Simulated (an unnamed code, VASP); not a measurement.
# EuNiGe3: VASP beside the unnamed code, part 2 of 2

Wanted: the spread between two codes on one cell, functional and k mesh.  The cell is taken from a series of runs on this material, whose earlier steps may have relaxed or scaled it; both programs get it as it stands.

VASP 6.6.1 and the unnamed code.

So far: The starting structure; the unnamed code: single point, PBE, DFT+U.

## (3) VASP: single point, PBE, DFT+U

Level of this step: PBE, DFT+U (Eu f 6 eV), spin-polarised from a ferromagnetic start; plane waves and PAW (Eu, Ni, Ge_d) (VASP).

The same cell, functional, mesh and smearing now go to VASP, with its own data sets and cutoff.

Lines of VASP's logs that name or quote its potential files are left out.

File INCAR:

```
SYSTEM = EuNiGe3
PREC = Accurate
ENCUT = 450
EDIFF = 1E-06
NELM = 150
ISMEAR = -1
SIGMA = 0.05
LREAL = .FALSE.
ALGO = Normal
GGA = PE
NBANDS = 98
ISPIN = 2
MAGMOM = 6.88 6.88 -0.03 -0.03 -0.01 -0.01 -0.01 -0.01 -0.01 -0.01
LDAU = .TRUE.
LDAUTYPE = 2
LDAUL = 3 -1 -1
LDAUU = 6 0 0
LDAUJ = 0 0 0
LDAUPRINT = 1
LASPH = .TRUE.
LMAXMIX = 6
AMIX = 0.2
BMIX = 1E-04
AMIX_MAG = 0.8
BMIX_MAG = 1E-04
LORBIT = 11
LWAVE = .FALSE.
LCHARG = .FALSE.
KPAR = 4
ISIF = 2
```

File POSCAR:

```
EuNiGe3
1.0
    2.1657615800     -2.1657615800     -4.9064798700
    2.1657615800     -2.1657615800      4.9064798700
   -4.3315231600     -4.3315231600      0.0000000000
Eu Ni Ge
2 2 6
Direct
    0.4983670100      0.5016329900      0.5000000000
    0.9983670100      0.0016329900      0.0000000000
    0.1540623200      0.8459376800      0.5000000000
    0.6540623200      0.3459376800      0.0000000000
    0.5026270900      0.9973729100      0.2500000000
    0.0026270900      0.4973729100      0.7500000000
    0.0026270900      0.4973729100      0.2500000000
    0.5026270900      0.9973729100      0.7500000000
    0.9168154900      0.0831845100      0.5000000000
    0.4168154900      0.5831845100      0.0000000000
```

File KPOINTS:

```
Automatic mesh
0
Gamma
6 6 4
0 0 0
```

Potentials, in the order of the species: Eu, Ni and Ge_d (PBE family, release 64).

On the command line:

```console
$ mpirun -np 4 vasp_std
```

Numbers of over 12 decimals in the logs are rounded to 6 here.

The program printed:

```text
[banner, memory and clock lines left out]
running    4 mpi-ranks, on    1 nodes
 distrk:  each k-point on    1 cores,    4 groups
 distr:  one band on    1 cores,    1 groups

 POSCAR found type information on POSCAR EuNiGe
 POSCAR found :  3 types and      10 ions
 LDA part: xc-table for (Slater+PW92), standard interpolation
 POSCAR, INCAR and KPOINTS ok, starting setup
 FFT: planning ... GRIDC
 FFT: planning ... GRID_SOFT
 FFT: planning ... GRID
 WAVECAR not read
 entering main loop
       N       E                     dE             d eps       ncg     rms          rms(c)
DAV:   1     0.154261657124E+04    0.15426E+04   -0.43568E+04 22408   0.471E+03
DAV:   2     0.420053867556E+03   -0.11226E+04   -0.99275E+03 19592   0.117E+03
DAV:   3     0.201197224226E+02   -0.39993E+03   -0.36870E+03 15720   0.286E+02
DAV:   4    -0.462101616512E+02   -0.66330E+02   -0.64275E+02 20172   0.125E+02
DAV:   5    -0.547525527517E+02   -0.85424E+01   -0.84611E+01 27168   0.472E+01    0.120E+02
DAV:   6    -0.715947215578E+02   -0.16842E+02   -0.68663E+01 27544   0.848E+01    0.512E+01
DAV:   7    -0.643544103972E+02    0.72403E+01   -0.21764E+01 25304   0.427E+01    0.274E+01
DAV:   8    -0.646605635680E+02   -0.30615E+00   -0.37736E+00 27656   0.237E+01    0.193E+01
DAV:   9    -0.644907975987E+02    0.16977E+00   -0.14173E+00 24608   0.114E+01    0.168E+01
DAV:  10    -0.647607697723E+02   -0.26997E+00   -0.16016E+00 21848   0.159E+01    0.880E+00
DAV:  11    -0.644900012369E+02    0.27077E+00   -0.11492E+00 22552   0.132E+01    0.407E+00
DAV:  12    -0.644363528310E+02    0.53648E-01   -0.31934E-01 26152   0.701E+00    0.401E+00
DAV:  13    -0.644422717346E+02   -0.59189E-02   -0.90807E-02 27960   0.133E+00    0.294E+00
DAV:  14    -0.644395461247E+02    0.27256E-02   -0.28655E-02 26592   0.911E-01    0.111E+00
DAV:  15    -0.644400793360E+02   -0.53321E-03   -0.66715E-03 25976   0.383E-01    0.631E-01
DAV:  16    -0.644398693694E+02    0.20997E-03   -0.19514E-03 27352   0.354E-01    0.242E-01
DAV:  17    -0.644399369359E+02   -0.67567E-04   -0.88217E-04 25416   0.144E-01    0.160E-01
DAV:  18    -0.644399413010E+02   -0.43651E-05   -0.28618E-04 26600   0.139E-01    0.127E-01
DAV:  19    -0.644399411608E+02    0.14024E-06   -0.11879E-04 26240   0.710E-02    0.793E-02
DAV:  20    -0.644399458701E+02   -0.47093E-05   -0.53221E-05 24728   0.568E-02    0.273E-02
DAV:  21    -0.644399469587E+02   -0.10886E-05   -0.17319E-05 18816   0.239E-02    0.204E-02
DAV:  22    -0.644399474088E+02   -0.45001E-06   -0.56239E-06 15240   0.143E-02
   1 F= -.64439947E+02 E0= -.64429380E+02  d E =-.211345E-01  mag=    13.9352
```

Hardware: 4 MPI ranks of AMD EPYC 7R43 (Zen 3), shared host.

From OUTCAR (step 3):

```text
ion  position               nearest neighbor table
   1  0.498  0.502  0.500-   9 3.17  10 3.17  10 3.17   9 3.17
   2  0.998  0.002  0.000-  10 3.17   9 3.17   9 3.17  10 3.17
   3  0.154  0.846  0.500-   9 2.33   6 2.37   7 2.37   8 2.37   5 2.37
   4  0.654  0.346  0.000-  10 2.33   6 2.37   7 2.37   8 2.37   5 2.37
   5  0.503  0.997  0.250-   3 2.37   4 2.37   9 2.70  10 2.70
   6  0.003  0.497  0.750-   3 2.37   4 2.37   9 2.70  10 2.70
   7  0.003  0.497  0.250-   3 2.37   4 2.37   9 2.70  10 2.70
   8  0.503  0.997  0.750-   3 2.37   4 2.37   9 2.70  10 2.70
   9  0.917  0.083  0.500-   3 2.33   5 2.70   6 2.70   7 2.70   8 2.70   2 3.17   1 3.17   2 3.17
                             1 3.17
  10  0.417  0.583  0.000-   4 2.33   5 2.70   6 2.70   7 2.70   8 2.70   1 3.17   2 3.17   1 3.17
                             2 3.17

  LATTYP: Found a base centered orthorhombic cell.
 ALAT       =     6.1256987986
 B/A-ratio  =     1.6019331121
 C/A-ratio  =     1.0000000000

 Subroutine GETGRP returns: Found  4 space group operations
 (whereof  4 operations were pure point group operations)

The static configuration has the point symmetry C_2v.

 Found     39 irreducible k-points:

   k-points           NKPTS =     39   k-points in BZ     NKDIM =     39   number of bands    NBANDS=     98

   dimension x,y,z NGX =    40 NGY =   40 NGZ =   42
   dimension x,y,z NGXF=    80 NGYF=   80 NGZF=   84

   ENCUT  =  450.0 eV  33.07 Ry    5.75 a.u.  10.00 10.00 10.60*2*pi/ulx,y,z

   NELECT =     138.0000    total number of electrons

 k-points in reciprocal lattice and weights: Automatic mesh
   0.00000000  0.00000000  0.00000000       0.007
   0.16666667  0.00000000  0.00000000       0.028
   0.33333333 -0.00000000  0.00000000       0.028
   0.50000000  0.00000000  0.00000000       0.014
   0.16666667  0.16666667  0.00000000       0.014
   0.33333333  0.16666667  0.00000000       0.028
   0.50000000  0.16666667  0.00000000       0.028
  -0.33333333  0.16666667  0.00000000       0.028
  -0.16666667  0.16666667  0.00000000       0.014
[...]
-0.33333333  0.33333333  0.50000000       0.014
   0.50000000  0.50000000  0.50000000       0.007

atom =   1  type =  1  l = 3

 onsite density matrix

spin component  1

  0.9681 -0.0000  0.0053  0.0000 -0.0001 -0.0000 -0.0006
 -0.0000  0.9630 -0.0000 -0.0004 -0.0000 -0.0000  0.0000
  0.0053 -0.0000  0.9679 -0.0000  0.0002  0.0000  0.0001
  0.0000 -0.0004 -0.0000  0.9733 -0.0000  0.0000 -0.0000
 -0.0001 -0.0000  0.0002 -0.0000  0.9679  0.0000 -0.0053
 -0.0000 -0.0000  0.0000  0.0000  0.0000  0.9712  0.0000
 -0.0006  0.0000  0.0001 -0.0000 -0.0053  0.0000  0.9681

spin component  2

  0.0013 -0.0000 -0.0004  0.0000 -0.0000  0.0000 -0.0000
 -0.0000  0.0015  0.0000 -0.0000  0.0000  0.0000  0.0000
 -0.0004  0.0000  0.0012 -0.0000  0.0000  0.0000  0.0000
  0.0000 -0.0000 -0.0000  0.0016 -0.0000 -0.0000  0.0000
 -0.0000  0.0000  0.0000 -0.0000  0.0012  0.0000  0.0004
  0.0000  0.0000  0.0000 -0.0000  0.0000  0.0020 -0.0000
 -0.0000  0.0000  0.0000  0.0000  0.0004 -0.0000  0.0013

 occupancies and eigenvectors

  o =  0.0008  v =  0.0000  0.0000  0.0000  0.0000  0.0000  0.0000  0.0000  0.4610  0.0000  0.5362  0.0000 -0.5362  0.0000  0.4610      0.0000  0.0000  0.0000  0.0000  0.0000  0.0000  0.0000  0.0000  0.0000  0.0000  0.0000  0.0000  0.0000  0.0000
  o =  0.0009  v =  0.0000  0.0000  0.0000  0.0000  0.0000  0.0000  0.0000 -0.4563 -0.0000 -0.5402  0.0000 -0.5402  0.0000  0.4563      0.0000  0.0000  0.0000  0.0000  0.0000  0.0000  0.0000  0.0000  0.0000  0.0000  0.0000  0.0000  0.0000  0.0000
[...]
o =  0.9731  v = -0.4941 -0.0000 -0.5058  0.0000  0.5058 -0.0000 -0.4941  0.0000  0.0000  0.0000  0.0000  0.0000  0.0000  0.0000      0.0000  0.0000  0.0000  0.0000  0.0000  0.0000  0.0000  0.0000  0.0000  0.0000  0.0000  0.0000  0.0000  0.0000
  o =  0.9733  v =  0.0000 -0.0407  0.0000  0.9992  0.0000 -0.0000 -0.0000  0.0000  0.0000  0.0000  0.0000  0.0000  0.0000  0.0000      0.0000  0.0000  0.0000  0.0000  0.0000  0.0000  0.0000  0.0000  0.0000  0.0000  0.0000  0.0000  0.0000  0.0000
  o =  0.9735  v =  0.5130 -0.0000  0.4867 -0.0000  0.4867  0.0000 -0.5130  0.0000  0.0000  0.0000  0.0000  0.0000  0.0000  0.0000      0.0000  0.0000  0.0000  0.0000  0.0000  0.0000  0.0000  0.0000  0.0000  0.0000  0.0000  0.0000  0.0000  0.0000

 average (electrostatic) potential at core
       1 -34.7009       2 -34.7009       3 -85.2361       4 -85.2361       5 -72.8338
       6 -72.8338       7 -72.8338       8 -72.8338       9 -72.7596      10 -72.7596

 E-fermi :   6.3182

 spin component 1
 k-point     1 :       0.0000    0.0000    0.0000
  band No.  band energies     occupation
    ...
     71       5.1894      1.00000
     72       5.2045      1.00000
     73       5.2066      1.00000
     74       5.2074      1.00000
     75       5.2267      1.00000
     76       6.5830      0.00498
     77       6.8806      0.00001
     78       6.8829      0.00001
     79       7.6069      0.00000
     80       8.3622      0.00000
    ...

 k-point     2 :       0.1667    0.0000    0.0000
  band No.  band energies     occupation
    ...
     73       5.2376      1.00000
     74       5.2619      1.00000
     75       5.2706      1.00000
     76       6.1038      0.98645
     77       6.2782      0.69010
     78       7.7188      0.00000
     79       7.7448      0.00000
     80       8.0445      0.00000
     81       8.8176      0.00000
     82       9.8615      0.00000
    ...

 k-point     3 :       0.3333   -0.0000    0.0000
  band No.  band energies     occupation
    ...
     73       5.3299      1.00000
     74       5.3837      1.00000
     75       5.5642      1.00000
     76       5.8887      0.99981
     77       6.0949      0.98865
     78       7.6339      0.00000
     79       7.8900      0.00000
     80       8.5197      0.00000
     81       8.9771      0.00000
     82       8.9797      0.00000
    ...

 k-point     4 :       0.5000    0.0000    0.0000
  band No.  band energies     occupation
    ...
     72       5.2962      1.00000
     73       5.3311      1.00000
     74       5.3311      1.00000
     75       5.8013      0.99997
     76       5.8013      0.99997
     77       7.1742      0.00000
     78       7.1742      0.00000
     79       7.6456      0.00000
     80       7.6456      0.00000
     81       9.3722      0.00000
    ...

 k-point     5 :       0.1667    0.1667    0.0000
  band No.  band energies     occupation
    ...
     73       5.2842      1.00000
     74       5.3114      1.00000
     75       5.4378      1.00000
     76       5.4878      1.00000
     77       6.1155      0.98295
     78       8.0261      0.00000
     79       8.2243      0.00000
     80       8.4279      0.00000
     81       8.7166      0.00000
     82       8.7246      0.00000
    ...

 k-point     6 :       0.3333    0.1667    0.0000
  band No.  band energies     occupation
    ...
     72       5.2414      1.00000
     73       5.3636      1.00000
     74       5.4608      1.00000
     75       5.5733      1.00000
     76       6.1401      0.97241
     77       7.1261      0.00000
     78       7.2681      0.00000
     79       7.5335      0.00000
     80       7.7259      0.00000
     81       8.6619      0.00000
    ...

  Total        3.3162799      3.3162799      4.0255873      0.2054831      0.0000000      0.0000000
  in kB       28.8589456     28.8589456     35.0314840      1.7881563      0.0000000      0.0000000
  external PRESSURE =      30.9164584 kB  Pullay stress =       0.0000000 kB

  energy-cutoff  :      450.00
  volume of cell :      184.11
      direct lattice vectors                 reciprocal lattice vectors
     2.165761580 -2.165761580 -4.906479870     0.115432835 -0.115432835 -0.101906053
     2.165761580 -2.165761580  4.906479870     0.115432835 -0.115432835  0.101906053
    -4.331523160 -4.331523160  0.000000000    -0.115432835 -0.115432835  0.000000000

 POSITION                                       TOTAL-FORCE (eV/Angst)
 -----------------------------------------------------------------------------------
      0.00000     -4.33152      0.01602        -0.000000     -0.000000     -0.126427
      2.16576     -2.16576     -4.89046         0.000000      0.000000     -0.126427
      0.00000     -4.33152      3.39467        -0.000000     -0.000000      0.096970
      2.16576     -2.16576     -1.51181         0.000000      0.000000      0.096970
      2.16576     -4.33152      2.42746        -0.000000     -0.000000      0.050669
     -2.16576     -4.33152      2.42746        -0.000000     -0.000000      0.050669
      0.00000     -2.16576      2.42746         0.000000      0.000000      0.050669
      0.00000     -6.49728      2.42746         0.000000      0.000000      0.050669
      0.00000     -4.33152     -4.09019        -0.000000     -0.000000     -0.071881
      2.16576     -2.16576      0.81629         0.000000      0.000000     -0.071881
 -----------------------------------------------------------------------------------
    total drift:                                0.000000      0.000000      0.007257

  FREE ENERGIE OF THE ION-ELECTRON SYSTEM (eV)
  ---------------------------------------------------
  free  energy   TOTEN  =       -64.4399474088 eV

  energy  without entropy=      -64.4188129463  energy(sigma->0) =      -64.42938018

 total charge
# of ion       s       p       d       f       tot
--------------------------------------------------
    1        2.029   5.764   0.349   6.782  14.924
    2        2.029   5.764   0.349   6.782  14.924
    3        0.477   0.547   8.427   0.000   9.451
    4        0.477   0.547   8.427   0.000   9.451
    5        1.175   1.134  10.043   0.000  12.352
    6        1.175   1.134  10.043   0.000  12.352
    7        1.175   1.134  10.043   0.000  12.352
    8        1.175   1.134  10.043   0.000  12.352
    9        1.168   1.182  10.034   0.000  12.384
   10        1.168   1.182  10.034   0.000  12.384
--------------------------------------------------
tot         12.047  19.522  77.795  13.563 122.927

 magnetization (x)
# of ion       s       p       d       f       tot
--------------------------------------------------
    1       -0.014  -0.115   0.065   6.762   6.697
    2       -0.014  -0.115   0.065   6.762   6.697
    3       -0.005  -0.007  -0.020   0.000  -0.032
    4       -0.005  -0.007  -0.020   0.000  -0.032
    5       -0.004  -0.012   0.001   0.000  -0.015
    6       -0.004  -0.012   0.001   0.000  -0.015
    7       -0.004  -0.012   0.001   0.000  -0.015
    8       -0.004  -0.012   0.001   0.000  -0.015
    9       -0.005  -0.008   0.002   0.000  -0.011
   10       -0.005  -0.008   0.002   0.000  -0.011
--------------------------------------------------
tot         -0.064  -0.307   0.097  13.524  13.249

[... 6 further parts left out ...]
```

The run ends at a pressure of 3.09 GPa, with forces up to 0.13 eV/Å.

## (4) Comparison

Known differences besides the PAW data sets themselves: VASP starts from the moments at which the unnamed code ended; U acts on the PAW sphere in VASP and on atomic orbitals in the unnamed code, so only states and trends compare; the data sets hold 154 valence electrons in the unnamed code (default PAW (the set named soft_2) files) and 138 in VASP; the cutoff is 420 eV in the unnamed code and 450 eV in VASP; site moments are counted in spheres of each program's own size. Total energies have different zeros and are not compared.

Compared:

```csv
quantity,unnamed code,VASP,difference
total moment (μB),13.96,13.94,+0.02
moment on Eu1 (μB),6.88,6.70,+0.19
moment on Eu2 (μB),6.88,6.70,+0.19
```

## (5) Outcome

```yaml
difference_in_moment_on_eu1_single_point_pbe_dft_u: 0.19 μB
```

**Reading.** The difference in moment on Eu1 is 0.19 μB (single point, PBE, DFT+U). How closely two codes agree says nothing of how well the functional describes the real material.

[Lines on the potential files, build, host, timing and source positions are cut from VASP's logs without a mark.]

[Logs are printed without paths, hosts, clocks, repeated set-up lines and the standing remarks that a program may print on its own settings, such as how far it seeks lower states.]

[Hosts, paths, dates, database ids (printed as entryN), source tags and the programs' standing remarks are cut or masked in the printed files.]
